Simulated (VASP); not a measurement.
# TiAu (P4/nmm) in VASP: a series of runs

TiAu is run at these levels: PBEsol; tasks: single point, relaxation of cell and atoms.

All numbers are computed with VASP 6.6.1; they aren't measurements. Logs are shortened: lines on timing, memory, paths and dates and some standing lists are left out, and cuts for length are marked.

**1. The cell of the first run**

Symmetry: P4/nmm, No. 129, tetragonal system. The conventional cell has a = 3.306 Å, b = 3.306 Å, c = 6.012 Å, α = 90.00°, β = 90.00°, γ = 90.00°. Ti (site symmetry 4mm) has 6 Au at 2.70 to 3.03 Å and 8 Ti at 2.85 to 3.31 Å within 3.6 Å. Au (site symmetry 4mm) has 6 Ti at 2.70 to 3.03 Å and 8 Au at 2.87 to 3.31 Å within 3.6 Å.

**2. Single point, PBEsol**

File INCAR:

```
SYSTEM = TiAu
PREC = Accurate
ENCUT = 500
EDIFF = 1E-6
ISMEAR = -1
SIGMA = 0.05
LREAL = .False.
LASPH = .True.
NELM = 120
ALGO = Normal
ISIF = 2
LWAVE = .False.
LCHARG = .False.
GGA = PS
NBANDS = 31
GGA_COMPAT = .False.
```

File KPOINTS:

```
Automatic mesh
0
Gamma
  11 11 6
  0 0 0
```

File POSCAR:

```
TiAu
1.0
    3.3057808453      0.0000000000      0.0000000000
    0.0000000000      3.3057808453      0.0000000000
    0.0000000000      0.0000000000      6.0117406455
Ti Au
2 2
Direct
    0.0000000000      0.5000000000      0.8646769174
    0.5000000000      0.0000000000      0.1353230826
    0.0000000000      0.5000000000      0.3612050227
    0.5000000000      0.0000000000      0.6387949773
```

Potentials or basis: VASP PAW PBE potentials, release 64 (Ti_sv, Au).

On the command line:

```
cat potpaw_PBE.64/Ti_sv/POTCAR potpaw_PBE.64/Au/POTCAR > POTCAR
mpirun -np 1 vasp_std > vasp.out
```

OUTCAR:

```text
SYSTEM = TiAu
   PREC = Accurate
   ENCUT = 500
   EDIFF = 1E-6
   ISMEAR = -1
   LREAL = .False.
   LASPH = .True.
   NELM = 120
   ISIF = 2
   GGA = PS

 ion  position               nearest neighbor table
   1  0.000  0.500  0.865-   4 2.70   4 2.70   4 2.70   4 2.70   2 2.85   2 2.85   2 2.85   2 2.85
                             3 2.98   3 3.03
   2  0.500  0.000  0.135-   3 2.70   3 2.70   3 2.70   3 2.70   1 2.85   1 2.85   1 2.85   1 2.85
                             4 2.98   4 3.03
   3  0.000  0.500  0.361-   2 2.70   2 2.70   2 2.70   2 2.70   4 2.87   4 2.87   4 2.87   4 2.87
                             1 2.98   1 3.03
   4  0.500  0.000  0.639-   1 2.70   1 2.70   1 2.70   1 2.70   3 2.87   3 2.87   3 2.87   3 2.87
                             2 2.98   2 3.03

  LATTYP: Found a simple tetragonal cell.
 ALAT       =     3.3057808453
 C/A-ratio  =     1.8185538990

  Lattice vectors:

 A1 = (   3.3057808453,   0.0000000000,   0.0000000000)
 A2 = (   0.0000000000,   3.3057808453,   0.0000000000)
 A3 = (   0.0000000000,   0.0000000000,   6.0117406455)

Analysis of symmetry for initial positions (statically):
=====================================================================
 Subroutine PRICEL returns:
 Original cell was already a primitive cell.

 Routine SETGRP: Setting up the symmetry group for a
 simple tetragonal supercell.

 Subroutine GETGRP returns: Found 16 space group operations
 (whereof  8 operations were pure point group operations)
 out of a pool of 16 trial point group operations.

The static configuration has the point symmetry D_2d.
 The point group associated with its full space group is D_4h.

Analysis of symmetry for dynamics (positions and initial velocities):
=====================================================================
 Subroutine PRICEL returns:
 Original cell was already a primitive cell.

 Routine SETGRP: Setting up the symmetry group for a
 simple tetragonal supercell.

 Subroutine GETGRP returns: Found 16 space group operations
 (whereof  8 operations were pure point group operations)
 out of a pool of 16 trial point group operations.

The dynamic configuration has the point symmetry D_2d.
 The point group associated with its full space group is D_4h.

 Subroutine INISYM returns: Found 16 space group operations
 (whereof  8 operations are pure point group operations),
 and found     1 'primitive' translations

----------------------------------------------------------------------------------------

                                     Primitive cell

  volume of cell :      65.6974

  direct lattice vectors                    reciprocal lattice vectors
     3.305780845  0.000000000  0.000000000     0.302500392  0.000000000  0.000000000
     0.000000000  3.305780845  0.000000000     0.000000000  0.302500392  0.000000000
     0.000000000  0.000000000  6.011740645     0.000000000  0.000000000  0.166341175

  length of vectors
     3.305780845  3.305780845  6.011740645     0.302500392  0.302500392  0.166341175

  position of ions in fractional coordinates (direct lattice)
     0.000000000  0.500000000  0.864676917
     0.500000000  0.000000000  0.135323083
     0.000000000  0.500000000  0.361205023
     0.500000000  0.000000000  0.638794977

  ion indices of the primitive-cell ions
   primitive index   ion index
                 1           1
                 2           2
                 3           3
                 4           4

----------------------------------------------------------------------------------------

 KPOINTS: Automatic mesh

Automatic generation of k-mesh.
 Grid dimensions read from file:
 generate k-points for:   11   11    6

 Generating k-lattice:

  Cartesian coordinates                     Fractional coordinates (reciprocal lattice)
     0.027500036  0.000000000  0.000000000     0.090909091  0.000000000  0.000000000
     0.000000000  0.027500036  0.000000000     0.000000000  0.090909091  0.000000000
     0.000000000  0.000000000  0.027723529     0.000000000  0.000000000  0.166666667

  Length of vectors
     0.027500036  0.027500036  0.027723529

  Shift w.r.t. Gamma in fractional coordinates (k-lattice)
     0.000000000  0.000000000  0.000000000

 Subroutine IBZKPT returns following result:
 ===========================================

 Found     84 irreducible k-points:

 Following reciprocal coordinates:
            Coordinates               Weight
  0.000000  0.000000  0.000000      1.000000
  0.090909  0.000000  0.000000      4.000000
  0.181818  0.000000  0.000000      4.000000
  0.272727  0.000000  0.000000      4.000000
  0.363636  0.000000  0.000000      4.000000
  0.454545  0.000000  0.000000      4.000000
[... 16 lines left out ...]
  0.090909  0.000000  0.166667      8.000000
  0.181818  0.000000  0.166667      8.000000
 [... further k-points ...]
   k-points           NKPTS =     84   k-points in BZ     NKDIM =     84   number of bands    NBANDS=     31
   number of dos      NEDOS =    301   number of ions     NIONS =      4
   total plane-waves  NPLWV =  27648
   dimension x,y,z NGX =    24 NGY =   24 NGZ =   48
   dimension x,y,z NGXF=    48 NGYF=   48 NGZF=   96
   ions per type =               2   2
   NGX,Y,Z   is equivalent  to a cutoff of  12.07, 12.07, 13.27 a.u.
   NGXF,Y,Z  is equivalent  to a cutoff of  24.14, 24.14, 26.55 a.u.
 SYSTEM =  TiAu
   PREC   = accura    normal or accurate (medium, high low for compatibility)
   ISTART =      0    job   : 0-new  1-cont  2-samecut
   ICHARG =      2    charge: 1-file 2-atom 10-const
   ISPIN  =      1    spin polarized calculation?
   LNONCOLLINEAR =      F non collinear calculations
   LSORBIT =      F    spin-orbit coupling
   LASPH  =      T    aspherical Exc in radial PAW
   ENCUT  =  500.0 eV  36.75 Ry    6.06 a.u.   6.03  6.03 10.96*2*pi/ulx,y,z
   NELM   =    120;   NELMIN=  2; NELMDL= -5     # of ELM steps
   EDIFF  = 0.1E-05   stopping-criterion for ELM
   LREAL  =      F    real-space projection
   EDIFFG = 0.1E-04   stopping-criterion for IOM
   NSW    =      0    number of steps for IOM
   IBRION =     -1    ionic relax: 0-MD 1-quasi-New 2-CG
   NFREE  =      0    steps in history (QN), initial steepest desc. (CG)
   ISIF   =      2    stress and relaxation
   ISYM   =      2    0-nonsym 1-usesym 2-fastsym
   POTIM  = 0.5000    time-step for ionic-motion
   TEBEG  =    0.0;   TEEND  =   0.0 temperature during run
   PSTRESS=    0.0 pullay stress
   NELECT =      46.0000    total number of electrons
   NUPDOWN=      -1.0000    fix difference up-down
   EMIN   =  10.00;   EMAX   =-10.00  energy-range for DOS
   EFERMI =   0.00;   METHOD = LEGACY
   ISMEAR =    -1;   SIGMA  =   0.05  broadening in eV -4-tet -1-fermi 0-gaus
   EFERMI_NEDOS =   21; number of points for ismear=-14 and -15
   IALGO  =     38    algorithm
   IMIX   =      4    mixing-type and parameters
     AMIX     =   0.40;   BMIX     =  1.00
     AMIX_MAG =   1.60;   BMIX_MAG =  1.00
  volume/ion in A,a.u.               =      16.42       110.84
  Fermi-wavevector in a.u.,A,eV,Ry     =   1.453711  2.747115 28.752850  2.113275
  Thomas-Fermi vector in A             =   2.570946
   LORBIT       =      0    0 simple, 1 ext, 2 COOP (PROOUT), +10 PAW based schemes
   GGA     = PS    functional components
   LHFCALC =     F    Hartree Fock is set to
   AEXX    =    0.0000 exact exchange contribution
   IVDW    =     0    specifies the selected vdW correction
   LEPSILON=     F    determine dielectric tensor
   LRPA    =     F    only Hartree local field effects (RPA)
 non-spin polarized calculation
  energy-cutoff  :      500.00
  volume of cell :       65.70
 maximum number of plane-waves:      1708
   NGX = 13   NGY = 13   NGZ = 21

 number of electron      46.0000005 magnetization

 Free energy of the ion-electron system (eV)
  ---------------------------------------------------
  ext. energy  EPLUGINS =         0.00000000
  ---------------------------------------------------
  free energy    TOTEN  =       -26.42609043 eV

  energy without entropy =      -26.40861539  energy(sigma->0) =      -26.41735291

 E-fermi :   9.5347     XC(G=0): -12.5242

 val. band max:        9.5190960298   @ k =   0.2727   0.1818   0.1667
 cond. band min:       9.5354996865   @ k =   0.1818   0.0909   0.5000
 fundamental gap:      0.0164036566
 Fermi energy:         9.5346967295

 k-point     1 :       0.0000    0.0000    0.0000
  band No.  band energies     occupation
      1     -47.2840      2.00000
      2     -47.1814      2.00000
      3     -23.7311      2.00000
      4     -23.6219      2.00000
      5     -23.6219      2.00000
      6     -23.5251      2.00000
[... 23 lines left out ...]
     30      12.2979      0.00000
     31      12.3670      0.00000

 k-point     2 :       0.0909    0.0000    0.0000
  band No.  band energies     occupation
      1     -47.2812      2.00000
      2     -47.1829      2.00000
      3     -23.7316      2.00000
      4     -23.6432      2.00000
      5     -23.6170      2.00000
      6     -23.5111      2.00000
[... 23 lines left out ...]
     30      12.1282      0.00000
     31      12.2906      0.00000

 k-point     3 :       0.1818    0.0000    0.0000
  band No.  band energies     occupation
      1     -47.2733      2.00000
      2     -47.1870      2.00000
      3     -23.7345      2.00000
      4     -23.6850      2.00000
      5     -23.6025      2.00000
      6     -23.4887      2.00000
[... 23 lines left out ...]
     30      12.0578      0.00000
     31      12.2461      0.00000

 k-point     4 :       0.2727    0.0000    0.0000
  band No.  band energies     occupation
      1     -47.2614      2.00000
      2     -47.1942      2.00000
      3     -23.7428      2.00000
      4     -23.7262      2.00000
      5     -23.5802      2.00000
      6     -23.4726      2.00000
[... 23 lines left out ...]
     30      12.1783      0.00000
     31      12.2752      0.00000

 k-point     5 :       0.3636    0.0000    0.0000
  band No.  band energies     occupation
      1     -47.2469      2.00000
      2     -47.2042      2.00000
      3     -23.7566      2.00000
      4     -23.7563      2.00000
      5     -23.5522      2.00000
      6     -23.4651      2.00000
[... 23 lines left out ...]
     30      12.1055      0.00000
     31      12.1109      0.00000
[... 542 lines left out ...]
     30      12.1167      0.00000
     31      13.4593      0.00000

 k-point    22 :       0.0000    0.0000    0.1667
  band No.  band energies     occupation
      1     -47.2839      2.00000
      2     -47.1815      2.00000
      3     -23.7309      2.00000
      4     -23.6220      2.00000
      5     -23.6220      2.00000
      6     -23.5260      2.00000
[... 23 lines left out ...]
     30      12.3475      0.00000
     31      12.5419      0.00000

 k-point    23 :       0.0909    0.0000    0.1667
  band No.  band energies     occupation
      1     -47.2812      2.00000
      2     -47.1829      2.00000
      3     -23.7314      2.00000
      4     -23.6435      2.00000
      5     -23.6171      2.00000
      6     -23.5118      2.00000
[... 23 lines left out ...]
     30      12.2296      0.00000
     31      12.6219      0.00000

 k-point    24 :       0.1818    0.0000    0.1667
  band No.  band energies     occupation
      1     -47.2733      2.00000
      2     -47.1871      2.00000
      3     -23.7345      2.00000
      4     -23.6854      2.00000
      5     -23.6026      2.00000
      6     -23.4891      2.00000
[... 23 lines left out ...]
     30      12.1213      0.00000
     31      12.7551      0.00000

 [... further k-points ...]

------------------------ aborting loop because EDIFF is reached ----------------------------------------

  FORCE on cell =-STRESS in cart. coord.  units (eV):
  Direction    XX          YY          ZZ          XY          YZ          ZX
  --------------------------------------------------------------------------------------
  -------------------------------------------------------------------------------------
  Total       -0.0757900     -0.0757900     -0.0950341      0.0000000      0.0000000      0.0000000
  in kB       -1.8483072     -1.8483072     -2.3176172      0.0000000      0.0000000      0.0000000
  external PRESSURE =      -2.0047439 kB  Pullay stress =       0.0000000 kB

 VOLUME and BASIS-vectors are now :
 -----------------------------------------------------------------------------
  energy-cutoff  :      500.00
  volume of cell :       65.70
      direct lattice vectors                 reciprocal lattice vectors
     3.305780845  0.000000000  0.000000000     0.302500392  0.000000000  0.000000000
     0.000000000  3.305780845  0.000000000     0.000000000  0.302500392  0.000000000
     0.000000000  0.000000000  6.011740645     0.000000000  0.000000000  0.166341175

 POSITION                                       TOTAL-FORCE (eV/Angst)
 -----------------------------------------------------------------------------------
      0.00000      1.65289      5.19821         0.000000      0.000000     -0.004702
      1.65289      0.00000      0.81353        -0.000000      0.000000      0.004702
      0.00000      1.65289      2.17147        -0.000000      0.000000      0.001344
      1.65289      0.00000      3.84027         0.000000      0.000000     -0.001344
 -----------------------------------------------------------------------------------
    total drift:                                0.000000      0.000000      0.000000

  FREE ENERGIE OF THE ION-ELECTRON SYSTEM (eV)
  ---------------------------------------------------
  free  energy   TOTEN  =       -26.4260904278 eV

  energy  without entropy=      -26.4086153946  energy(sigma->0) =      -26.41735291
```

It took 89 s on 1 thread of Intel Xeon Platinum 8488C (Sapphire Rapids), shared host; peak memory 0.27 GiB.

Results:

| Quantity | Value |
| --- | --- |
| Free energy | -26.4261 eV |
| Pressure | -0.2 GPa |
| Largest force | 0.005 eV/Å |
| Band gap on the k mesh | zero (bands 23 and 24 overlap by 1.46 eV) |

Forces in eV/Å, atoms in the order of the input:
```
Ti   0.000  0.000 -0.005
Ti   0.000  0.000  0.005
Au   0.000  0.000  0.001
Au   0.000  0.000 -0.001
```

Caveat: the PAW data sets were made with another functional, which shifts forces and pressure a little; spin-orbit coupling is left out, which moves the levels of the heavy elements.

**3. Relaxation of cell and atoms, PBEsol**

This run uses another cell than the first one, of 16.84 Å³/atom.

File INCAR:

```
PREC     = Accurate       # precision mode
ENCUT    = 500            # plane-wave cutoff, eV
EDIFF    = 1E-7           # SCF threshold, eV
ISMEAR   = -1             # smearing method
SIGMA    = 0.05           # smearing width, eV
LREAL    = F              # projectors in reciprocal space
LASPH    = T              # aspherical terms in the spheres
NELM     = 120            # most SCF steps
ALGO     = Normal         # electronic algorithm
ISIF     = 3              # what is computed and relaxed
LWAVE    = F              # write WAVECAR
LCHARG   = F              # write CHGCAR
GGA      = PS             # functional
IBRION   = 2              # ionic algorithm
NSW      = 70             # ionic steps
EDIFFG   = -0.005         # ionic threshold
GGA_COMPAT= F            
NELMIN   = 4
```

File KPOINTS:

```
regular mesh
0
Gamma
  11 11 6
```

File POSCAR:

```
TiAu
1.0
    3.3222621800      0.0000000000      0.0000000000
    0.0000000000      3.3222621800      0.0000000000
    0.0000000000      0.0000000000      6.1029219600
Ti Au
2 2
Direct
    0.0000000000      0.5000000000      0.8644988500
    0.5000000000      0.0000000000      0.1355011500
    0.0000000000      0.5000000000      0.3603448500
    0.5000000000      0.0000000000      0.6396551500
```

Potentials or basis: VASP PAW PBE potentials, release 64 (Ti_sv, Au).

On the command line:

```
cat potpaw_PBE.64/Ti_sv/POTCAR potpaw_PBE.64/Au/POTCAR > POTCAR
mpirun -np 1 vasp_std > vasp.out
```

Wall time 10 min (1 thread of Intel Xeon Platinum 8488C (Sapphire Rapids), shared host); peak memory 0.27 GiB.

The run converged. Its results:

| Property | Result |
| --- | --- |
| Free energy | -26.4273 eV |
| Relaxed volume | 16.41 Å³/atom |
| Relaxed cell | a = 3.305 Å, b = 3.305 Å, c = 6.008 Å, α = 90.00°, β = 90.00°, γ = 90.00° |
| Space group after relaxing (to 0.1 Å) | P4/nmm (No. 129) |
| Energy gained by relaxing | 5.9 meV/atom |
| Ionic steps | 10 |
| Pressure after relaxing | 0.0 GPa |
| Largest force after relaxing | 0.003 eV/Å |
| Band gap on the k mesh | zero (bands 23 and 24 overlap by 1.46 eV) |

Forces in eV/Å, atoms in the order of the input:
```
Ti   0.000  0.000  0.003
Ti   0.000  0.000 -0.003
Au   0.000  0.000  0.001
Au   0.000  0.000 -0.001
```

The path:
| step | energy change (eV) | largest force (eV/Å) | pressure (GPa) | volume (Å³) |
| --- | --- | --- | --- | --- |
| 1 | 0.0000 | 0.0173 | -3.99 | 67.36 |
| 2 | 0.0208 | 0.1571 | 6.35 | 63.35 |
| 3 | -0.0225 | 0.0586 | 0.01 | 65.64 |
| 4 | -0.0225 | 0.0599 | 0.09 | 65.60 |
| 5 | -0.0234 | 0.0249 | 0.08 | 65.59 |
| 6 | -0.0236 | 0.0340 | 0.07 | 65.58 |
| 7 | -0.0237 | 0.0220 | -0.08 | 65.65 |
| 8 | -0.0237 | 0.0160 | -0.16 | 65.68 |
| 9 | -0.0237 | 0.0015 | -0.04 | 65.64 |
| 10 | -0.0237 | 0.0032 | -0.01 | 65.63 |

Final structure:
```
CELL_PARAMETERS angstrom
3.30510 0.00000 0.00000
0.00000 3.30510 0.00000
0.00000 0.00000 6.00759
ATOMIC_POSITIONS crystal
Ti 0.00000 0.50000 0.86460
Ti 0.50000 0.00000 0.13540
Au 0.00000 0.50000 0.36124
Au 0.50000 0.00000 0.63876
```

Levels at points of the mesh, in eV from the Fermi level:
| k point | band 19 | band 20 | band 21 | band 22 | band 23 | band 24 | band 25 | band 26 | band 27 |
| --- | --- | --- | --- | --- | --- | --- | --- | --- | --- |
| (0.00, 0.00, 0.00) | -4.03 | -3.73 | -2.12 | -0.93 | 0.53 | 0.53 | 1.33 | 1.46 | 2.29 |
| (0.00, 0.00, 0.50) | -3.93 | -3.78 | -1.35 | -0.71 | 0.68 | 0.68 | 1.34 | 1.42 | 1.42 |

Caveat: the PAW data sets were made with another functional, which shifts forces and pressure a little; spin-orbit coupling is left out, which moves the levels of the heavy elements.
